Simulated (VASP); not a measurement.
# ZrNbB2 (Amm2) in VASP: single point with PBEsol

Aim: the single point of ZrNbB2 with PBEsol.

Program: VASP 6.6.1. These are calculated values, not measurements. Logs are shortened: lines on timing, memory, paths and dates and some standing lists are left out, and cuts for length are marked.

### Step 1. The cell of the first run

Symmetry: Amm2, No. 38, orthorhombic system. The conventional cell has a = 3.287 Å, b = 3.490 Å, c = 9.527 Å, α = 90.00°, β = 90.00°, γ = 90.00°. Zr (site symmetry mm2) has 7 B at 2.61 to 2.75 Å and 6 Nb at 3.14 to 3.19 Å and 4 Zr at 3.29 to 3.49 Å within 3.5 Å. Nb (site symmetry mm2) has 7 B at 2.44 to 3.06 Å and 6 Zr at 3.14 to 3.19 Å and 2 Nb at 3.29 Å within 3.3 Å. Within 2.5 Å of B (site symmetry mm2) lie 2 B at 1.91 Å and 2 Nb at 2.44 Å. Within 2.8 Å of B (site symmetry mm2) lie 2 B at 1.91 Å and 4 Nb at 2.50 Å and 3 Zr at 2.66 to 2.75 Å.

### Step 2. Single point, PBEsol (strained)

INCAR

```
PREC = Accurate
ENCUT = 520
EDIFF = 1E-6
ISMEAR = 0
SIGMA = 0.1
LREAL = F
LASPH = T
NELM = 100
ALGO = Normal
ISIF = 2
LWAVE = F
LCHARG = F
GGA = PS
NBANDS = 24
```

KPOINTS

```
regular mesh
0
Gamma
  14 14 14
```

POSCAR

```
ZrNbB2
1.0
    3.2865919977      0.0000000000      0.0000000000
    0.0000000000      1.7448673671      4.7636033153
    0.0000000000     -1.7448673671      4.7636033153
Zr Nb B
1 1 2
Direct
    0.0000000000      0.1517682931      0.1517682931
    0.5000000000      0.8644000211      0.8644000211
    0.5000000000      0.5432152764      0.5432152764
    0.0000000000      0.4406154094      0.4406154094
```

Potentials or basis: VASP PAW PBE potentials, release 64 (Zr_sv, Nb_sv, B).

The run is started by

```console
cat potpaw_PBE.64/Zr_sv/POTCAR potpaw_PBE.64/Nb_sv/POTCAR potpaw_PBE.64/B/POTCAR > POTCAR
mpirun -np 1 vasp_std > vasp.out
```

OUTCAR:

```text
PREC = Accurate
   ENCUT = 520
   EDIFF = 1E-6
   ISMEAR = 0
   LREAL = F
   LASPH = T
   NELM = 100
   ISIF = 2
   GGA = PS

 ion  position               nearest neighbor table
   1  0.000  0.152  0.152-   3 2.61   3 2.61   3 2.61   3 2.61   4 2.66   4 2.66   4 2.75   2 3.14
                             2 3.14   2 3.14   2 3.14   2 3.19   2 3.19
   2  0.500  0.864  0.864-   3 2.44   3 2.44   4 2.50   4 2.50   4 2.50   4 2.50   1 3.14   1 3.14
                             1 3.14   1 3.14   1 3.19   1 3.19
   3  0.500  0.543  0.543-   4 1.91   4 1.91   2 2.44   2 2.44   1 2.61   1 2.61   1 2.61   1 2.61

   4  0.000  0.441  0.441-   3 1.91   3 1.91   2 2.50   2 2.50   2 2.50   2 2.50   1 2.66   1 2.66
                             1 2.75

  LATTYP: Found a base centered orthorhombic cell.
 ALAT       =     3.4897347342
 B/A-ratio  =     2.7300661386
 C/A-ratio  =     0.9417884877

  Lattice vectors:

 A1 = (   0.0000000000,   1.7448673671,  -4.7636033153)
 A2 = (   0.0000000000,   1.7448673671,   4.7636033153)
 A3 = (   3.2865919977,   0.0000000000,   0.0000000000)

Analysis of symmetry for initial positions (statically):
=====================================================================
 Subroutine PRICEL returns:
 Original cell was already a primitive cell.

 Routine SETGRP: Setting up the symmetry group for a
 base centered orthorhombic supercell.

 Subroutine GETGRP returns: Found  4 space group operations
 (whereof  4 operations were pure point group operations)
 out of a pool of  8 trial point group operations.

The static configuration has the point symmetry C_2v.

Analysis of symmetry for dynamics (positions and initial velocities):
=====================================================================
 Subroutine PRICEL returns:
 Original cell was already a primitive cell.

 Routine SETGRP: Setting up the symmetry group for a
 base centered orthorhombic supercell.

 Subroutine GETGRP returns: Found  4 space group operations
 (whereof  4 operations were pure point group operations)
 out of a pool of  8 trial point group operations.

The dynamic configuration has the point symmetry C_2v.

 Subroutine INISYM returns: Found  4 space group operations
 (whereof  4 operations are pure point group operations),
 and found     1 'primitive' translations

----------------------------------------------------------------------------------------

                                     Primitive cell

  volume of cell :      54.6354

  direct lattice vectors                    reciprocal lattice vectors
     3.286591998  0.000000000  0.000000000     0.304266547  0.000000000  0.000000000
     0.000000000  1.744867367  4.763603315     0.000000000  0.286554732  0.104962560
     0.000000000 -1.744867367  4.763603315     0.000000000 -0.286554732  0.104962560

  length of vectors
     3.286591998  5.073113312  5.073113312     0.304266547  0.305173317  0.305173317

  position of ions in fractional coordinates (direct lattice)
     0.000000000  0.151768293  0.151768293
     0.500000000  0.864400021  0.864400021
     0.500000000  0.543215276  0.543215276
     0.000000000  0.440615409  0.440615409

  ion indices of the primitive-cell ions
   primitive index   ion index
                 1           1
                 2           2
                 3           3
                 4           4

----------------------------------------------------------------------------------------

 KPOINTS: regular mesh

Automatic generation of k-mesh.
 Grid dimensions read from file:
 generate k-points for:   14   14   14

 Generating k-lattice:

  Cartesian coordinates                     Fractional coordinates (reciprocal lattice)
     0.021733325  0.000000000  0.000000000     0.071428571  0.000000000  0.000000000
     0.000000000  0.020468195  0.007497326     0.000000000  0.071428571 -0.000000000
     0.000000000 -0.020468195  0.007497326     0.000000000 -0.000000000  0.071428571

  Length of vectors
     0.021733325  0.021798094  0.021798094

  Shift w.r.t. Gamma in fractional coordinates (k-lattice)
     0.000000000  0.000000000  0.000000000

 Subroutine IBZKPT returns following result:
 ===========================================

 Found    456 irreducible k-points:

 Following reciprocal coordinates:
            Coordinates               Weight
  0.000000  0.000000  0.000000      1.000000
  0.071429  0.000000  0.000000      2.000000
  0.142857  0.000000  0.000000      2.000000
  0.214286  0.000000  0.000000      2.000000
  0.285714  0.000000  0.000000      2.000000
  0.357143  0.000000  0.000000      2.000000
[... 16 lines left out ...]
  0.428571  0.142857 -0.000000      8.000000
  0.500000  0.142857 -0.000000      4.000000
 [... further k-points ...]
   k-points           NKPTS =    456   k-points in BZ     NKDIM =    456   number of bands    NBANDS=     24
   number of dos      NEDOS =    301   number of ions     NIONS =      4
   total plane-waves  NPLWV =  38400
   dimension x,y,z NGX =    24 NGY =   40 NGZ =   40
   dimension x,y,z NGXF=    48 NGYF=   80 NGZF=   80
   ions per type =               1   1   2
   NGX,Y,Z   is equivalent  to a cutoff of  12.14, 13.11, 13.11 a.u.
   NGXF,Y,Z  is equivalent  to a cutoff of  24.28, 26.22, 26.22 a.u.
 SYSTEM =  unknown system
   PREC   = accura    normal or accurate (medium, high low for compatibility)
   ISTART =      0    job   : 0-new  1-cont  2-samecut
   ICHARG =      2    charge: 1-file 2-atom 10-const
   ISPIN  =      1    spin polarized calculation?
   LNONCOLLINEAR =      F non collinear calculations
   LSORBIT =      F    spin-orbit coupling
   LASPH  =      T    aspherical Exc in radial PAW
   ENCUT  =  520.0 eV  38.22 Ry    6.18 a.u.   6.11  9.43  9.43*2*pi/ulx,y,z
   NELM   =    100;   NELMIN=  2; NELMDL= -5     # of ELM steps
   EDIFF  = 0.1E-05   stopping-criterion for ELM
   LREAL  =      F    real-space projection
   EDIFFG = 0.1E-04   stopping-criterion for IOM
   NSW    =      0    number of steps for IOM
   IBRION =     -1    ionic relax: 0-MD 1-quasi-New 2-CG
   NFREE  =      0    steps in history (QN), initial steepest desc. (CG)
   ISIF   =      2    stress and relaxation
   ISYM   =      2    0-nonsym 1-usesym 2-fastsym
   POTIM  = 0.5000    time-step for ionic-motion
   TEBEG  =    0.0;   TEEND  =   0.0 temperature during run
   PSTRESS=    0.0 pullay stress
   NELECT =      31.0000    total number of electrons
   NUPDOWN=      -1.0000    fix difference up-down
   EMIN   =  10.00;   EMAX   =-10.00  energy-range for DOS
   EFERMI =   0.00;   METHOD = LEGACY
   ISMEAR =     0;   SIGMA  =   0.10  broadening in eV -4-tet -1-fermi 0-gaus
   EFERMI_NEDOS =   21; number of points for ismear=-14 and -15
   IALGO  =     38    algorithm
   IMIX   =      4    mixing-type and parameters
     AMIX     =   0.40;   BMIX     =  1.00
     AMIX_MAG =   1.60;   BMIX_MAG =  1.00
  volume/ion in A,a.u.               =      13.66        92.17
  Fermi-wavevector in a.u.,A,eV,Ry     =   1.355306  2.561158 24.991932  1.836855
  Thomas-Fermi vector in A             =   2.482405
   LORBIT       =      0    0 simple, 1 ext, 2 COOP (PROOUT), +10 PAW based schemes
   GGA     = PS    functional components
   LHFCALC =     F    Hartree Fock is set to
   AEXX    =    0.0000 exact exchange contribution
   IVDW    =     0    specifies the selected vdW correction
   LEPSILON=     F    determine dielectric tensor
   LRPA    =     F    only Hartree local field effects (RPA)
 non-spin polarized calculation
 Gauss-broadening in eV      SIGMA  =   0.10
  energy-cutoff  :      520.00
  volume of cell :       54.64
 maximum number of plane-waves:      1498
   NGX = 13   NGY = 19   NGZ = 19

 number of electron      30.9999999 magnetization

 Free energy of the ion-electron system (eV)
  ---------------------------------------------------
  ext. energy  EPLUGINS =         0.00000000
  ---------------------------------------------------
  free energy    TOTEN  =       -36.81970057 eV

  energy without entropy =      -36.81228583  energy(sigma->0) =      -36.81599320

 E-fermi :   8.8921     XC(G=0): -12.0360

 val. band max:        8.8828051643   @ k =   0.0000   0.5000  -0.0000
 cond. band min:       8.8933365177   @ k =   0.1429   0.2857   0.1429
 fundamental gap:      0.0105313534
 Fermi energy:         8.8921370091

 k-point     1 :       0.0000    0.0000    0.0000
  band No.  band energies     occupation
      1     -45.6443      2.00000
      2     -39.2254      2.00000
      3     -21.7746      2.00000
      4     -21.6997      2.00000
      5     -21.5540      2.00000
      6     -17.3246      2.00000
[... 16 lines left out ...]
     23      14.0058      0.00000
     24      15.3346      0.00000

 k-point     2 :       0.0714    0.0000    0.0000
  band No.  band energies     occupation
      1     -45.6433      2.00000
      2     -39.2236      2.00000
      3     -21.7723      2.00000
      4     -21.6981      2.00000
      5     -21.5675      2.00000
      6     -17.3237      2.00000
[... 16 lines left out ...]
     23      14.4599      0.00000
     24      15.5915      0.00000

 k-point     3 :       0.1429    0.0000    0.0000
  band No.  band energies     occupation
      1     -45.6404      2.00000
      2     -39.2188      2.00000
      3     -21.7660      2.00000
      4     -21.6937      2.00000
      5     -21.6052      2.00000
      6     -17.3213      2.00000
[... 16 lines left out ...]
     23      15.2939      0.00000
     24      15.8989      0.00000
[... 514 lines left out ...]
 k-point    23 :       0.4286    0.1429   -0.0000
  band No.  band energies     occupation
      1     -45.6229      2.00000
      2     -39.1888      2.00000
      3     -21.8051      2.00000
      4     -21.7282      2.00000
      5     -21.7011      2.00000
      6     -17.4867      2.00000
[... 16 lines left out ...]
     23      14.4581      0.00000
     24      15.3873      0.00000

 k-point    24 :       0.5000    0.1429   -0.0000
  band No.  band energies     occupation
      1     -45.6219      2.00000
      2     -39.1870      2.00000
      3     -21.8180      2.00000
      4     -21.7261      2.00000
      5     -21.6994      2.00000
      6     -17.5075      2.00000
[... 16 lines left out ...]
     23      14.4243      0.00000
     24      15.4172      0.00000

 [... further k-points ...]

------------------------ aborting loop because EDIFF is reached ----------------------------------------

  FORCE on cell =-STRESS in cart. coord.  units (eV):
  Direction    XX          YY          ZZ          XY          YZ          ZX
  --------------------------------------------------------------------------------------
  -------------------------------------------------------------------------------------
  Total       -7.4190305     -6.6147705     -6.9007015      0.0000000      0.0000000      0.0000000
  in kB     -217.5624488   -193.9775930   -202.3624939      0.0000000      0.0000000      0.0000000
  external PRESSURE =    -204.6341786 kB  Pullay stress =       0.0000000 kB

 VOLUME and BASIS-vectors are now :
 -----------------------------------------------------------------------------
  energy-cutoff  :      520.00
  volume of cell :       54.64
      direct lattice vectors                 reciprocal lattice vectors
     3.286591998  0.000000000  0.000000000     0.304266547  0.000000000  0.000000000
     0.000000000  1.744867367  4.763603315     0.000000000  0.286554732  0.104962560
     0.000000000 -1.744867367  4.763603315     0.000000000 -0.286554732  0.104962560

 POSITION                                       TOTAL-FORCE (eV/Angst)
 -----------------------------------------------------------------------------------
      0.00000      0.00000      1.44593         0.000000      0.000000     -0.600032
      1.64330      0.00000      8.23532         0.000000      0.000000      0.252195
      1.64330      0.00000      5.17532         0.000000      0.000000      0.046064
      0.00000      0.00000      4.19783         0.000000      0.000000      0.301773
 -----------------------------------------------------------------------------------
    total drift:                                0.000000      0.000000      0.000254

  FREE ENERGIE OF THE ION-ELECTRON SYSTEM (eV)
  ---------------------------------------------------
  free  energy   TOTEN  =       -36.8197005691 eV

  energy  without entropy=      -36.8122858311  energy(sigma->0) =      -36.81599320
```

It took 3.8 min on 1 thread of Intel Xeon 6975P-C (Granite Rapids), shared host; peak memory 0.68 GiB.

What came out:

* Free energy: -36.8197 eV
* Pressure: -20.5 GPa
* Largest force: 0.600 eV/Å
* Band gap on the k mesh: zero (an odd number of electrons rules out a gap without spin polarisation)

Forces in eV/Å, atoms in the order of the input:
```
Zr   0.000  0.000 -0.600
Nb   0.000  0.000  0.252
B    0.000  0.000  0.046
B    0.000  0.000  0.302
```

Levels at points of the mesh, in eV from the Fermi level:
| k point | band 13 | band 14 | band 15 | band 16 | band 17 | band 18 | band 19 | band 20 |
| --- | --- | --- | --- | --- | --- | --- | --- | --- |
| (0.00, 0.00, 0.00) | -2.09 | -1.99 | -0.03 | 1.08 | 1.58 | 1.91 | 2.50 | 3.76 |
| (0.50, 0.00, 0.00) | -2.21 | -1.98 | -1.39 | -0.53 | 3.20 | 3.42 | 3.95 | 3.98 |
| (0.00, 0.50, 0.00) | -2.59 | -1.37 | -0.01 | 0.29 | 1.18 | 2.13 | 2.52 | 3.35 |
| (0.50, 0.50, 0.00) | -2.41 | -2.35 | -0.40 | -0.37 | 2.91 | 3.73 | 4.44 | 5.23 |
| (0.00, 0.50, 0.50) | -2.20 | -2.10 | -0.66 | 1.68 | 2.05 | 2.35 | 2.56 | 3.79 |
| (0.50, 0.50, 0.50) | -1.74 | -0.95 | -0.65 | -0.05 | 0.64 | 1.51 | 1.85 | 1.87 |

Caveat: the cell differs from its parent crystal (strained); the cell stands under tension; the PAW data sets were made with another functional, which shifts forces and pressure a little; an odd number of electrons without spin polarisation forces a metal; a magnetic or distorted state may lie lower.
